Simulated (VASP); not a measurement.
## MgSc2Se4: pressure against volume scale, fitted and tested on a withheld row

System: MgSc2Se4, 2 Mg, 4 Sc and 8 Se in the cell, space group Fd-3m. From the study “MgSc2Se4: structure and properties in VASP”.

Method: PBEsol; plane waves and PAW (Mg, Sc_sv, Se) (VASP 6.6.1). Settings shared by all rows: PAW datasets (Mg, Sc_sv, Se), PAW release PBE 64, 4×4×4 k-mesh, ENCUT 400 eV, ISMEAR 0, SIGMA 0.05 eV. Semilocal functionals usually underestimate gaps. Spin-orbit coupling is left out; it would split some degenerate bands. No search among competing phases was made, and a listed structure need not be the one stable at ambient conditions. All values are for a static lattice at zero temperature.

Results; the value marked ? is withheld:

| volume scale | pressure (GPa) |
| --- | --- |
| 0.94 | 4.671 |
| 0.96 | ? |
| 0.98 | 1.390 |
| 1 | -0.008 |
| 1.02 | -1.283 |
| 1.04 | -2.422 |
| 1.06 | -3.449 |

Q: Fit the rows given and predict the pressure at volume scale = 0.96.

**Law.** The bulk modulus is B = −dP/d ln V, and it changes with volume, so the pressure is fitted as a parabola in u = ln(V/1). In symbols, P = c0 + c1 u + c2 u², with pressure in GPa.

**Fit.** Least squares on 6 rows gives c0 = -0.012049, c1 = -67.0274 and c2 = 139.254.

| volume scale | u | computed | fit | computed − fit |
| --- | --- | --- | --- | --- |
| 0.94 | -0.061875 | 4.671 | 4.6684 | 0.0026 |
| 0.98 | -0.020203 | 1.390 | 1.3989 | -0.0089 |
| 1 | 0 | -0.008 | -0.0120 | 0.0040 |
| 1.02 | 0.019803 | -1.283 | -1.2848 | 0.0018 |
| 1.04 | 0.039221 | -2.422 | -2.4267 | 0.0047 |
| 1.06 | 0.058269 | -3.449 | -3.4449 | -0.0041 |

At V = 1, where u = 0, the slope gives B = −dP/d ln V = 67 GPa. The fit crosses zero pressure at u = -1.8e-4, V = 0.9998.

**Prediction.** At volume scale = 0.96, u = -0.040822, so the law predicts 2.9562 GPa. The computed value is 2.953 GPa, 0.0032 below the prediction (0.1 % of it). The row lies between fitted rows, so this is an interpolation. The miss is smaller than the rms residual of the fit, 0.0049.

Wall times in the study that this comes from, which may hold more runs than are used here (VASP, SCF, PBEsol, MgSc2Se4, 14 atoms, k-mesh 4×4×4, cutoff 400 eV): 7 runs, 38 to 83 s each, on 8 MPI ranks of AMD EPYC 7R43 (Zen 3), shared host.

[Hosts, paths, dates, database ids (printed as entryN), source tags and the programs' standing remarks are cut or masked in the printed files.]

[A measured line is paired with the nearest computed mode of its activity, which favours agreement.]

[In band tables of VASP the shares of atoms and orbitals are scaled to a sum of 1 inside the atoms' spheres.]
